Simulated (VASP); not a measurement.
# Ga3O4 (a cell with a defect) in VASP: further runs

The runs below take Ga3O4 (a cell with a defect) through single point, with PBE, LDA.

All numbers are computed with VASP 6.6.1; they aren't measurements. Logs are shortened: lines on timing, memory, paths and dates and some standing lists are left out, and cuts for length are marked.

### 1 The cell of the first run

The cell holds a defect, 28 atoms: a = 9.250 Å, b = 5.877 Å, c = 6.416 Å, α = 103.29°, β = 103.90°, γ = 90.00°.

### 2 Single point, PBE

File INCAR:

```
SYSTEM = Ga3O4
PREC     = Accurate       ! precision mode
ENCUT    = 520            ! plane-wave cutoff, eV
EDIFF    = 1E-6           ! SCF threshold, eV
ISMEAR   = -1             ! smearing method
SIGMA    = 0.01           ! smearing width, eV
LREAL    = .False.        ! projectors in reciprocal space
LASPH    = .True.         ! aspherical terms in the spheres
NELM     = 120            ! most SCF steps
ALGO     = Normal         ! electronic algorithm
ISIF     = 2              ! what is computed and relaxed
LWAVE    = .False.        ! write WAVECAR
LCHARG   = .False.        ! write CHGCAR
GGA      = PE             ! functional
NBANDS   = 146            ! bands
GGA_COMPAT= .False.
```

File KPOINTS:

```
Automatic mesh
0
Gamma
  1 1 1
  0 0 0
```

File POSCAR:

```
Ga3O4
1.0
    0.0000000000      9.2496621786      0.0000000000
   -1.3977182419      0.0000000000      5.7085775531
    6.2279771498     -1.5416103631      0.0067278629
Ga O
12 16
Direct
    0.1140022788      0.6891586997      0.6807235272
    0.2297152730      0.3049345730      0.3094009018
    0.3029953816      0.2092997753      0.8171773761
    0.0330523759      0.7934853643      0.1751472361
    0.4501493872      0.6976733707      0.7128690042
    0.5423313323      0.3046988159      0.3118705278
    0.6378705036      0.2065833328      0.8196154034
    0.3646171008      0.7850240715      0.2195812980
    0.7797524248      0.6836525402      0.6819100101
    0.8872681333      0.3158899155      0.3162360064
    0.9677115944      0.2035837899      0.8144803540
    0.6968595991      0.7953299388      0.1852329877
    0.1688792192      0.7463475234      0.0008869350
    0.1628254665      0.2571090531      0.9830032398
    0.2826136631      0.4411293464      0.6489185178
    0.0610813951      0.5644652469      0.3463876991
    0.0590696766      0.1109775281      0.3250901637
    0.2804808540      0.8936548691      0.6714367405
    0.5004190839      0.7479185183      0.0220528948
    0.4982494348      0.2545393517      0.9869508556
    0.6036771040      0.4398265245      0.6530068764
    0.6115637507      0.8902293382      0.6760797583
    0.8343464787      0.7453668705      0.0094957962
    0.8322793545      0.2570424656      0.9909645022
    0.9408899205      0.4359015422      0.6496680127
    0.7210404688      0.5609336507      0.3470467786
    0.7184220809      0.1119066133      0.3290495274
    0.9422293554      0.8903128863      0.6654326377
```

Potentials or basis: VASP PAW PBE potentials, release 64 (Ga_d, O).

Launch:

```
$ cat potpaw_PBE.64/Ga_d/POTCAR potpaw_PBE.64/O/POTCAR > POTCAR
$ mpirun -np 1 vasp_gam > vasp.out
```

OUTCAR:

```text
SYSTEM = Ga3O4
   PREC = Accurate
   ENCUT = 520
   EDIFF = 1E-6
   ISMEAR = -1
   LREAL = .False.
   LASPH = .True.
   NELM = 120
   ISIF = 2
   GGA = PE

 ion  position               nearest neighbor table
   1  0.114  0.689  0.681-  13 1.94  18 1.97  28 1.98  16 2.04  25 2.13  15 2.15
   2  0.230  0.305  0.309-  17 1.98  14 1.99  15 2.08  16 2.20   6 2.89
   3  0.303  0.209  0.817-  14 1.85  20 1.85  18 1.86  15 1.91
   4  0.033  0.793  0.175-  13 1.85  23 1.87  17 1.88  16 1.90
   5  0.450  0.698  0.713-  19 1.88  18 1.95  22 1.96  15 2.06  21 2.11
   6  0.542  0.305  0.312-  20 1.98  27 1.98  21 2.09  26 2.17   2 2.89
   7  0.638  0.207  0.820-  20 1.85  24 1.85  22 1.86  21 1.91
   8  0.365  0.785  0.220-  19 1.97  13 1.98
   9  0.780  0.684  0.682-  28 1.97  22 1.97  23 1.99  26 2.04  25 2.10  21 2.11
  10  0.887  0.316  0.316-  24 1.97  17 1.99  27 2.00  25 2.03  16 2.12  26 2.12
  11  0.968  0.204  0.814-  14 1.85  28 1.86  24 1.86  25 1.89
  12  0.697  0.795  0.185-  19 1.85  27 1.86  23 1.87  26 1.89
  13  0.169  0.746  0.001-   4 1.85   1 1.94   8 1.98
  14  0.163  0.257  0.983-   3 1.85  11 1.85   2 1.99
  15  0.283  0.441  0.649-   3 1.91   5 2.06   2 2.08   1 2.15
  16  0.061  0.564  0.346-   4 1.90   1 2.04  10 2.12   2 2.20
  17  0.059  0.111  0.325-   4 1.88   2 1.98  10 1.99
  18  0.280  0.894  0.671-   3 1.86   5 1.95   1 1.97
  19  0.500  0.748  0.022-  12 1.85   5 1.88   8 1.97
  20  0.498  0.255  0.987-   7 1.85   3 1.85   6 1.98
  21  0.604  0.440  0.653-   7 1.91   6 2.09   5 2.11   9 2.11
  22  0.612  0.890  0.676-   7 1.86   5 1.96   9 1.97
  23  0.834  0.745  0.009-   4 1.87  12 1.87   9 1.99
  24  0.832  0.257  0.991-   7 1.85  11 1.86  10 1.97
  25  0.941  0.436  0.650-  11 1.89  10 2.03   9 2.10   1 2.13
  26  0.721  0.561  0.347-  12 1.89   9 2.04  10 2.12   6 2.17
  27  0.718  0.112  0.329-  12 1.86   6 1.98  10 2.00
  28  0.942  0.890  0.665-  11 1.86   9 1.97   1 1.98

  LATTYP: Found a triclinic cell.
 ALAT       =     5.8771995001
 B/A-ratio  =     1.6412011400
 C/A-ratio  =     2.7541529841
 COS(alpha) =     0.0064926566
 COS(beta)  =     0.5439765010
 COS(gamma) =     0.7621873503

  Lattice vectors:

 A1 = (   1.3977182419,   0.0000000000,  -5.7085775531)
 A2 = (   7.6256953917,  -1.5416103631,  -5.7018496902)
 A3 = (  -9.6605178158,  -6.1664414524, -11.4306108320)

Analysis of symmetry for initial positions (statically):
=====================================================================
 Subroutine PRICEL returns:
 Original cell was already a primitive cell.

 Routine SETGRP: Setting up the symmetry group for a
 triclinic supercell.

 Subroutine GETGRP returns: Found  1 space group operations
 (whereof  1 operations were pure point group operations)
 out of a pool of  2 trial point group operations.

The static configuration has the point symmetry C_1 .

Analysis of symmetry for dynamics (positions and initial velocities):
=====================================================================
 Subroutine PRICEL returns:
 Original cell was already a primitive cell.

 Routine SETGRP: Setting up the symmetry group for a
 triclinic supercell.

 Subroutine GETGRP returns: Found  1 space group operations
 (whereof  1 operations were pure point group operations)
 out of a pool of  2 trial point group operations.

The dynamic configuration has the point symmetry C_1 .

 Subroutine INISYM returns: Found  1 space group operations
 (whereof  1 operations are pure point group operations),
 and found     1 'primitive' translations

----------------------------------------------------------------------------------------

                                     Primitive cell

  volume of cell :     328.9392

  direct lattice vectors                    reciprocal lattice vectors
     0.000000000  9.249662179  0.000000000     0.026753887  0.108112056  0.006550563
    -1.397718242  0.000000000  5.708577553    -0.000189185  0.000000000  0.175128666
     6.227977150 -1.541610363  0.006727863     0.160523321  0.000000000  0.039303377

  length of vectors
     9.249662179  5.877199500  6.415941642     0.111565663  0.175128768  0.165264914

  position of ions in fractional coordinates (direct lattice)
     0.114002279  0.689158700  0.680723527
     0.229715273  0.304934573  0.309400902
     0.302995382  0.209299775  0.817177376
     0.033052376  0.793485364  0.175147236
     0.450149387  0.697673371  0.712869004
     0.542331332  0.304698816  0.311870528
[... 20 lines left out ...]
     0.718422081  0.111906613  0.329049527
     0.942229355  0.890312886  0.665432638

  ion indices of the primitive-cell ions
   primitive index   ion index
                 1           1
                 2           2
                 3           3
                 4           4
                 5           5
                 6           6
[... 20 lines left out ...]
                27          27
                28          28

----------------------------------------------------------------------------------------

 KPOINTS: Automatic mesh

Automatic generation of k-mesh.
 Grid dimensions read from file:
 generate k-points for:    1    1    1

 Generating k-lattice:

  Cartesian coordinates                     Fractional coordinates (reciprocal lattice)
     0.026753887  0.108112056  0.006550563     1.000000000  0.000000000 -0.000000000
    -0.000189185  0.000000000  0.175128666     0.000000000  1.000000000  0.000000000
     0.160523321  0.000000000  0.039303377     0.000000000 -0.000000000  1.000000000

  Length of vectors
     0.111565663  0.175128768  0.165264914

  Shift w.r.t. Gamma in fractional coordinates (k-lattice)
     0.000000000  0.000000000  0.000000000

 Subroutine IBZKPT returns following result:
 ===========================================

 Found      1 irreducible k-points:

 Following reciprocal coordinates:
            Coordinates               Weight
  0.000000  0.000000  0.000000      1.000000
   k-points           NKPTS =      1   k-points in BZ     NKDIM =      1   number of bands    NBANDS=    146
   number of dos      NEDOS =    301   number of ions     NIONS =     28
   total plane-waves  NPLWV = 161280
   dimension x,y,z NGX =    70 NGY =   48 NGZ =   48
   dimension x,y,z NGXF=   140 NGYF=   96 NGZF=   96
   ions per type =              12  16
   NGX,Y,Z   is equivalent  to a cutoff of  12.58, 13.58, 12.44 a.u.
   NGXF,Y,Z  is equivalent  to a cutoff of  25.16, 27.16, 24.87 a.u.
 SYSTEM =  Ga3O4
   PREC   = accura    normal or accurate (medium, high low for compatibility)
   ISTART =      0    job   : 0-new  1-cont  2-samecut
   ICHARG =      2    charge: 1-file 2-atom 10-const
   ISPIN  =      1    spin polarized calculation?
   LNONCOLLINEAR =      F non collinear calculations
   LSORBIT =      F    spin-orbit coupling
   LASPH  =      T    aspherical Exc in radial PAW
   ENCUT  =  520.0 eV  38.22 Ry    6.18 a.u.  17.20 10.93 11.93*2*pi/ulx,y,z
   NELM   =    120;   NELMIN=  2; NELMDL= -5     # of ELM steps
   EDIFF  = 0.1E-05   stopping-criterion for ELM
   LREAL  =      F    real-space projection
   EDIFFG = 0.1E-04   stopping-criterion for IOM
   NSW    =      0    number of steps for IOM
   IBRION =     -1    ionic relax: 0-MD 1-quasi-New 2-CG
   NFREE  =      0    steps in history (QN), initial steepest desc. (CG)
   ISIF   =      2    stress and relaxation
   ISYM   =      2    0-nonsym 1-usesym 2-fastsym
   POTIM  = 0.5000    time-step for ionic-motion
   TEBEG  =    0.0;   TEEND  =   0.0 temperature during run
   PSTRESS=    0.0 pullay stress
   NELECT =     252.0000    total number of electrons
   NUPDOWN=      -1.0000    fix difference up-down
   EMIN   =  10.00;   EMAX   =-10.00  energy-range for DOS
   EFERMI =   0.00;   METHOD = LEGACY
   ISMEAR =    -1;   SIGMA  =   0.01  broadening in eV -4-tet -1-fermi 0-gaus
   EFERMI_NEDOS =   21; number of points for ismear=-14 and -15
   IALGO  =     38    algorithm
   IMIX   =      4    mixing-type and parameters
     AMIX     =   0.40;   BMIX     =  1.00
     AMIX_MAG =   1.60;   BMIX_MAG =  1.00
  volume/ion in A,a.u.               =      11.75        79.28
  Fermi-wavevector in a.u.,A,eV,Ry     =   1.497970  2.830753 30.530307  2.243914
  Thomas-Fermi vector in A             =   2.609789
   LORBIT       =      0    0 simple, 1 ext, 2 COOP (PROOUT), +10 PAW based schemes
   GGA     = PE    functional components
   LHFCALC =     F    Hartree Fock is set to
   AEXX    =    0.0000 exact exchange contribution
   IVDW    =     0    specifies the selected vdW correction
   LEPSILON=     F    determine dielectric tensor
   LRPA    =     F    only Hartree local field effects (RPA)
 non-spin polarized calculation
  energy-cutoff  :      520.00
  volume of cell :      328.94
 maximum number of plane-waves:      4413
 NGX is ok and might be reduce to    70
   NGX = 35   NGY = 21   NGZ = 23

 number of electron     251.9999994 magnetization

 Free energy of the ion-electron system (eV)
  ---------------------------------------------------
  ext. energy  EPLUGINS =         0.00000000
  ---------------------------------------------------
  free energy    TOTEN  =      -156.84511359 eV

  energy without entropy =     -156.84511359  energy(sigma->0) =     -156.84511359

 E-fermi :   5.5851     XC(G=0): -11.1170

 val. band max:        5.2748994863   @ k =   0.0000   0.0000   0.0000
 cond. band min:       5.8456031415   @ k =   0.0000   0.0000   0.0000
 fundamental gap:      0.5707036552
 Fermi energy:         5.5850657375

 k-point     1 :       0.0000    0.0000    0.0000
  band No.  band energies     occupation
      1     -15.2638      2.00000
      2     -14.7321      2.00000
      3     -14.6586      2.00000
      4     -14.4472      2.00000
      5     -14.3091      2.00000
      6     -14.2514      2.00000
[... 130 lines left out ...]
    137      10.0050      0.00000
    138      10.3284      0.00000
 [bands above 138 left out]

------------------------ aborting loop because EDIFF is reached ----------------------------------------

  FORCE on cell =-STRESS in cart. coord.  units (eV):
  Direction    XX          YY          ZZ          XY          YZ          ZX
  --------------------------------------------------------------------------------------
  -------------------------------------------------------------------------------------
  Total        2.0846971     -4.7251209     20.9170681      0.2508689     -0.0876676     -4.5860739
  in kB       10.1540174    -23.0148352    101.8815987      1.2219170     -0.4270059    -22.3375734
  external PRESSURE =      29.6735936 kB  Pullay stress =       0.0000000 kB

 VOLUME and BASIS-vectors are now :
 -----------------------------------------------------------------------------
  energy-cutoff  :      520.00
  volume of cell :      328.94
      direct lattice vectors                 reciprocal lattice vectors
     0.000000000  9.249662179  0.000000000     0.026753887  0.108112056  0.006550563
    -1.397718242  0.000000000  5.708577553    -0.000189185  0.000000000  0.175128666
     6.227977150 -1.541610363  0.006727863     0.160523321  0.000000000  0.039303377

 POSITION                                       TOTAL-FORCE (eV/Angst)
 -----------------------------------------------------------------------------------
      3.27628      0.00507      3.93870        -0.238453     -0.118920     -0.000433
      1.50073      1.64781      1.74282         0.140470     -0.536818     -0.135923
      4.79682      1.54284      1.20030         0.006783      0.013302     -0.133989
     -0.01826      0.03571      4.53085        -0.002298     -0.169677      0.062350
      3.46458      3.06476      3.98752        -0.209563      0.028347      0.163163
      1.51644      4.53560      1.74150         0.352552      0.455193     -0.204091
[... 20 lines left out ...]
      1.89290      6.13790      0.64104        -0.054075     -0.172585     -0.431014
      2.89989      7.68947      5.08690         0.102659     -0.010505      0.351906
 -----------------------------------------------------------------------------------
    total drift:                               -0.003406     -0.000189     -0.001317

  FREE ENERGIE OF THE ION-ELECTRON SYSTEM (eV)
  ---------------------------------------------------
  free  energy   TOTEN  =      -156.8451135948 eV

  energy  without entropy=     -156.8451135948  energy(sigma->0) =     -156.84511359
```

Wall time 2.2 min (1 thread of Intel Xeon (Emerald Rapids), shared host); peak memory 0.35 GiB.

Results:

```
Free energy   : -156.8451 eV
Pressure      : 3.0 GPa
Largest force : 0.866 eV/Å
```

Forces in eV/Å, atoms in the order of the input:
```
Ga  -0.238 -0.119  0.000
Ga   0.140 -0.537 -0.136
Ga   0.007  0.013 -0.134
Ga  -0.002 -0.170  0.062
Ga  -0.210  0.028  0.163
Ga   0.353  0.455 -0.204
Ga   0.004  0.140 -0.089
Ga   0.062 -0.121 -0.855
Ga  -0.027 -0.001  0.035
Ga   0.051 -0.065  0.058
Ga  -0.064 -0.204 -0.114
Ga   0.003  0.278  0.092
O    0.067  0.369  0.247
O   -0.063  0.394  0.098
O   -0.365  0.199 -0.022
O    0.205  0.349  0.190
O   -0.109  0.208 -0.466
O    0.118 -0.016  0.335
O    0.381 -0.447  0.327
O   -0.216 -0.391  0.045
O   -0.335 -0.124 -0.096
O    0.117  0.127  0.481
O    0.148 -0.055  0.041
O   -0.046  0.087 -0.018
O   -0.226 -0.019 -0.287
O    0.197 -0.197  0.326
O   -0.054 -0.173 -0.431
O    0.103 -0.011  0.352
```

Levels at points of the mesh, in eV from the Fermi level:
| k point | band 122 | band 123 | band 124 | band 125 | band 126 | band 127 | band 128 | band 129 | band 130 | band 131 |
| --- | --- | --- | --- | --- | --- | --- | --- | --- | --- | --- |
| (0.00, 0.00, 0.00) | -2.71 | -2.65 | -2.45 | -2.34 | -0.31 | 0.26 | 0.85 | 1.09 | 2.44 | 3.20 |

Caveat: the k points lie up to 1.10 Å⁻¹ apart, too coarse for converged energies, forces and pressures.

(Continued in part 2 of 3.)
